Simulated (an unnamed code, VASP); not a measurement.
# Si2Ni: VASP beside the unnamed code, part 2 of 2

Wanted: the spread between two codes on one cell, functional and k mesh. The cell is taken from a series of runs on this material, whose earlier steps may have relaxed, scaled, displaced or heated it; both programs get it as it stands.

VASP 6.6.1 and the unnamed code.

So far: Starting point; VASP: zone-centre phonons, PBEsol.

### 3. The unnamed code: zone-centre phonons, PBEsol

Level of this step: the unnamed code beside VASP: Kohn-Sham DFT, plane waves, PBEsol (unnamed code).

The unnamed code runs on its PAW soft_1 files.

The same cell, functional, mesh and smearing now go to the unnamed code, which takes its cutoff from its data sets.

input.yaml reads:

```yaml
crystal:
  lattice:
    - [0.0121073513, 2.709634288, 2.6733516694]
    - [2.709634288, 0.0121073513, 2.6733516694]
    - [2.7217416393, 2.7217416393, 0.0]
  atoms:
    - { symbol: Si, position: [0.2489471983, 0.2489471983, 0.2510528017] }
    - { symbol: Si, position: [0.7510528017, 0.7510528017, 0.7489471983] }
    - { symbol: Ni, position: [0.0, 0.0, 0.0] }
kpoints:
  mp_grid: { grid: [16, 16, 16] }
hamiltonian:
  xc: pbesol
  pseudopotentials: { kind: paw, paw: { folder: soft_1 }, xc_functional: pbe }
scf:
  occupations: { method: methfessel_paxton, width: 0.2 }
output:
  eigenvalues: true
phonons:
  method: dfpt
```

The run is started by

```
$ dft run input.yaml --threads 4 --pin off --max-ram 10240MiB --backend cpu --events-out ev --progress --plain --runs-dir out
```

Numbers of over 12 decimals in the logs are rounded to 6 here.

What it wrote:

```text
zone centre: on kpoints.mp_grid the ground state, and the responses unless they are solved on pairs of k-points, stand on 1098 of the mesh's 4096 k-points, reduced under 2 symmetry operations, with k and −k counted as one. Each operation leaves every solved displacement unchanged or reverses it
Engine: dft, aarch64-unknown-linux-gnu
Pseudopotentials: kind: paw
Pseudopotential: Si, paw, valence charge 4, recommended cutoff 420 eV (normal), soft_1/Si.paw
Pseudopotential: Ni, paw, valence charge 18, recommended cutoff 420 eV (normal), soft_1/Ni.paw
Functional definition: PBEsol
  exchange = pbesol_x
  correlation = pbesol_c
Crystal: 3 atoms, lattice volume = 39.255 Å³
Basis set: ecut = 420 eV, 749 PW (Γ), exchange–correlation on 54×54×54 points (8 copies of the dense FFT grid, shifted against one another)
Bands: 17, of which v1, the nominal top of the filled ones, is band 13 counted from 1 (12 counted from 0)
Symmetry: 8 space group operations
k-points: 1098 of 4096 (irreducible under 2 space group operations, time reversal used)
Non-local potential: Si, projectors of the file, l = 0: 2, l = 1: 2, l = 2: 1
Non-local potential: Ni, projectors of the file, l = 0: 3, l = 1: 2, l = 2: 3, l = 3: 1
PAW form: soft (Blöchl's): semilocal exchange-correlation on the pseudo side does not see the compensation charge
PAW frozen core: Si, regenerated for the run's functional, and the local potential with it (the file was generated under x = pbe(κ = 0.804, μ = 0.219515), c = pbe(β = 0.066725))
PAW frozen core: Ni, regenerated for the run's functional, and the local potential with it (the file was generated under x = pbe(κ = 0.804, μ = 0.219515), c = pbe(β = 0.066725))
PAW one-centre angular grid: Si, 110 points (default); XC on 64 Gauss nodes
PAW one-centre angular grid: Ni, 590 points (default); XC on 64 Gauss nodes
Initial density: superposition of atomic densities (chi_scale 0.1, normalization cell, long waves kept (reshape's long-wave potential 0.00 eV rms))
Initial wavefunctions: pseudopotential atomic-orbital guess
Functional: x = pbesol(κ = 0.804, μ = 0.123457), c = pbesol(β = 0.046)
SCF iter   1: F=—  HF=-7050.188958 eV  |F-HF|=—  |Δ(HF+E_count)|=         —  Δρ=8.49e-2  dr2=3.78e0  ethr=3.10e-3  ⟨swp⟩=5.3  Hψ=94975  notcnv=0
preconditioner: auto → Kerker (q_TF=auto, 2.547 Å⁻¹)  [metal: Δε(μ)=0.001 eV  Ē_g=8.884 eV  σ=0.200 eV  W_gap=0.00  n_scr=14 (ndim 8)  ℏωp=25.1 eV  f_vac=0.000  D(μ)=0.79/eV (n_scr^D=0)]
SCF iter   2: F=—  HF=-7049.673870 eV  |F-HF|=—  |Δ(HF+E_count)|=   5.15e-1  S|Δr|=    0.00e0  Δρ=3.92e-2  dr2=1.08e0  ethr=3.10e-3  ⟨swp⟩=2.3  Hψ=33155  notcnv=0  defer=18
SCF iter   3: F=—  HF=-7049.360735 eV  |F-HF|=—  |Δ(HF+E_count)|=   3.13e-1  S|Δr|=    0.00e0  Δρ=2.36e-2  dr2=2.33e-1  ethr=3.10e-3  ⟨swp⟩=2.8  Hψ=36026  notcnv=0  defer=18
SCF iter   4: F=—  HF=-7049.325138 eV  |F-HF|=—  |Δ(HF+E_count)|=   3.56e-2  S|Δr|=    0.00e0  Δρ=9.71e-3  dr2=2.76e-2  ethr=8.95e-4  ⟨swp⟩=2.0  Hψ=31090  notcnv=0  defer=15
SCF iter   5: F=—  HF=-7049.324769 eV  |F-HF|=—  |Δ(HF+E_count)|=   3.70e-4  S|Δr|=    0.00e0  Δρ=4.63e-3  dr2=7.70e-3  ethr=1.06e-4  ⟨swp⟩=2.2  Hψ=26802  notcnv=0  defer=10
SCF iter   6: F=—  HF=-7049.324363 eV  |F-HF|=—  |Δ(HF+E_count)|=   4.05e-4  S|Δr|=    0.00e0  Δρ=2.26e-3  dr2=1.95e-3  ethr=2.96e-5  ⟨swp⟩=1.0  Hψ=18656  notcnv=0  defer=10
SCF iter   7: F=—  HF=-7049.324189 eV  |F-HF|=—  |Δ(HF+E_count)|=   1.74e-4  S|Δr|=    0.00e0  Δρ=3.25e-4  dr2=4.61e-5  ethr=7.51e-6  ⟨swp⟩=1.0  Hψ=18759  notcnv=0  defer=10
SCF iter   8: F=—  HF=-7049.324192 eV  |F-HF|=—  |Δ(HF+E_count)|=   3.18e-6  S|Δr|=    0.00e0  Δρ=2.77e-5  dr2=3.69e-7  ethr=1.77e-7  ⟨swp⟩=2.5  Hψ=27563  notcnv=0  defer=10
SCF iter   9: F=—  HF=-7049.324207 eV  |F-HF|=—  |Δ(HF+E_count)|=   1.49e-5  S|Δr|=    0.00e0  Δρ=6.01e-6  dr2=1.27e-8  ethr=1.42e-9  ⟨swp⟩=2.0  Hψ=27751  notcnv=0  defer=10
SCF iter  10: F=—  HF=-7049.324207 eV  |F-HF|=—  |Δ(HF+E_count)|=   1.11e-9  S|Δr|=    0.00e0  Δρ=6.78e-7  dr2=7.96e-11  ethr=4.87e-11  ⟨swp⟩=2.0  Hψ=29282  notcnv=0  defer=10
SCF iter  11: F=—  HF=-7049.324207 eV  |F-HF|=—  |Δ(HF+E_count)|=  1.27e-11  S|Δr|=    0.00e0  Δρ=1.87e-7  dr2=1.37e-11  ethr=1.00e-12  ⟨swp⟩=6.2  Hψ=92149  notcnv=0
SCF iter  12: F=-7049.324207 eV  HF=-7049.324207 eV  |F-HF|=4.55e-12  |Δ(HF+E_count)|=    0.00e0  S|Δr|=    0.00e0  Δρ=4.16e-8  dr2=4.74e-13  ethr=1.00e-12  ⟨swp⟩=5.1  Hψ=77215  notcnv=0
SCF 1 converged in 12 iterations: F = -7049.324207 eV  dr2 = 4.74e-13
  greatest PAW one-centre occupation: 1.000 electrons in one spin orbital (limit 2), on the Ni atom at site 2 (counted from 0), in its partial waves of l = 1
DFPT response loops at Γ: preconditioner auto → Kerker (q_TF=auto, 2.547 Å⁻¹) (partly filled bands, converged f_vac=0.000); β = 1.00, the filter's whole step (`scf.mixing.beta` (0.50) is not read by the response loops under this deck's `scf.mixing.preconditioner`; to damp them name `kerker` or `kerker_dos`, under which they read `scf.mixing.beta`, and type it under 1.00, their step now; both keys bind the ground state too); Broyden in place of MSR1
SCF converged after 12 iterations
Stability not checked: this state was not tested for a lower state beside it, because cold or Methfessel-Paxton smearing, or corrected tetrahedra, fill the levels in a way that the test cannot read (fill_not_monotonic; see scf.lower_state_search)
Free energy (F): -7049.324207 eV
Harris-Foulkes:  -7049.324207 eV  (|F-HF|=4.55e-12)
Internal energy: -7049.323944 eV  (E = F + TS)
E sigma→0 (E₀):  -7049.324141 eV
Entropy (-TS):   -0.000263 eV (-0.088 meV/atom)
Fermi energy:    13.218581 eV
--- Per-component energies (eV) ---
  E_band       = -345.363818
  E_kinetic    = 429.855224
  E_local      = -4198.404655  (includes V_loc(G=0)·N_el)
  E_nonlocal   = -75.428432
  E_hartree    = 2170.130589
  E_xc         = -228.473397
  E_vxc        = -247.001833  (∫ρ·V_xc dr)
  E_paw        = -2614.189993  (= ΣΔE_a)
  E_vpaw       = -594.646303  (= ΣTr[D̂ρ^β])
  E_aug_tail   = 0.000957  (compensation charges beyond the density's cutoff)
  E_ewald      = -2533.074647
  E_core_change = 0.260411  (= ΣΔE_core)
  E_smearing   = -0.000263  (= −TS)
  E_closure    = 0.000000  (closes the sum)
  Σ components = -7049.324207   (vs F -7049.324207, Δ=0.00e0)
--- Band table (eV; the first three rows and the last of 1098) ---
  k-point 0: bands = [... 9 lower, 9.6841, 12.9748, 14.8344, 14.9643, 15.0535, 15.3003, 15.4645, 15.5328]
  k-point 1: bands = [... 9 lower, 9.6724, 12.8910, 14.1265, 14.5584, 14.6510, 15.8042, 15.8725, 16.3113]
  k-point 2: bands = [... 9 lower, 9.6426, 12.3085, 13.8289, 14.0758, 14.1232, 16.2150, 16.2258, 17.2218]
  k-point 1097: bands = [... 9 lower, 9.5591, 9.5795, 9.7504, 10.0740, 12.7620, 14.5039, 20.9803, 21.5005]
--- Phonons (Γ-DFPT): 4 representative perturbations + reference, on 1098 of 4096 k-points (Σ response iterations 17) ---
  k mesh reduced under 2 symmetry operations, with k and −k counted as one. Each operation leaves every solved displacement unchanged or reverses it
  ASR residual: 3.198e-5 → 0.000e0 eV/Å²; symmetrization residual: 1.236e-6 eV/Å²
  ASR residual per site (eV/Å²): 6.27e-6 6.27e-6 3.20e-5
  Γ frequencies (cm⁻¹): 0.00 0.00 0.00 305.15 307.54 313.47 317.98 326.43 338.21
  non-analytic LO–TO correction: not included (Born effective charges unavailable; polar crystals: no LO–TO splitting at Γ)
```

It took 90 s on 4 threads of Arm Neoverse V2, shared host; peak memory 2.3 GiB.

### 4. Comparison

Known differences besides the potentials themselves: the data sets hold 26 valence electrons in the unnamed code (on its PAW soft_1 files) and 18 in VASP; the cutoff is 420 eV in the unnamed code and 600 eV in VASP; the unnamed code makes its cores anew for this functional, VASP keeps those of its PBE data sets. Total energies have different zeros and are not compared.

Both answers:

```tsv
quantity	unnamed code	VASP	difference
optical mode 1 (cm⁻¹)	305.1	306.1	-0.32 %
optical mode 2 (cm⁻¹)	307.5	308.1	-0.19 %
optical mode 3 (cm⁻¹)	313.5	314.0	-0.18 %
optical mode 4 (cm⁻¹)	318.0	317.2	+0.25 %
optical mode 5 (cm⁻¹)	326.4	326.0	+0.12 %
optical mode 6 (cm⁻¹)	338.2	337.2	+0.29 %
```

Modes are paired by rising frequency, not by their patterns, so a pair may set unlike modes beside each other; they are those without the splitting of longitudinal modes.

### 5. What came out

- r.m.s. difference of the optical zone-centre modes, each program's sorted by frequency (zone-centre phonons, PBEsol): 0.74 cm⁻¹

The r.m.s. difference of the optical zone-centre modes, each program's sorted by frequency is 0.74 cm⁻¹ (zone-centre phonons, PBEsol). The data sets hold unlike numbers of valence electrons (26 in the unnamed code and 18 in VASP), so part of the differences may come from the potentials. How closely two codes agree says nothing of how well the functional describes the real material.

[Lines on the potential files, build, host, timing and source positions are cut from VASP's logs without a mark.]

[Logs are printed without paths, hosts, clocks, repeated set-up lines and the standing remarks that a program may print on its own settings, such as how far it seeks lower states.]

[Hosts, paths, dates, database ids (printed as entryN), source tags and the programs' standing remarks are cut or masked in the printed files.]

[VASP runs that did not converge can be left out without a line of their own.]
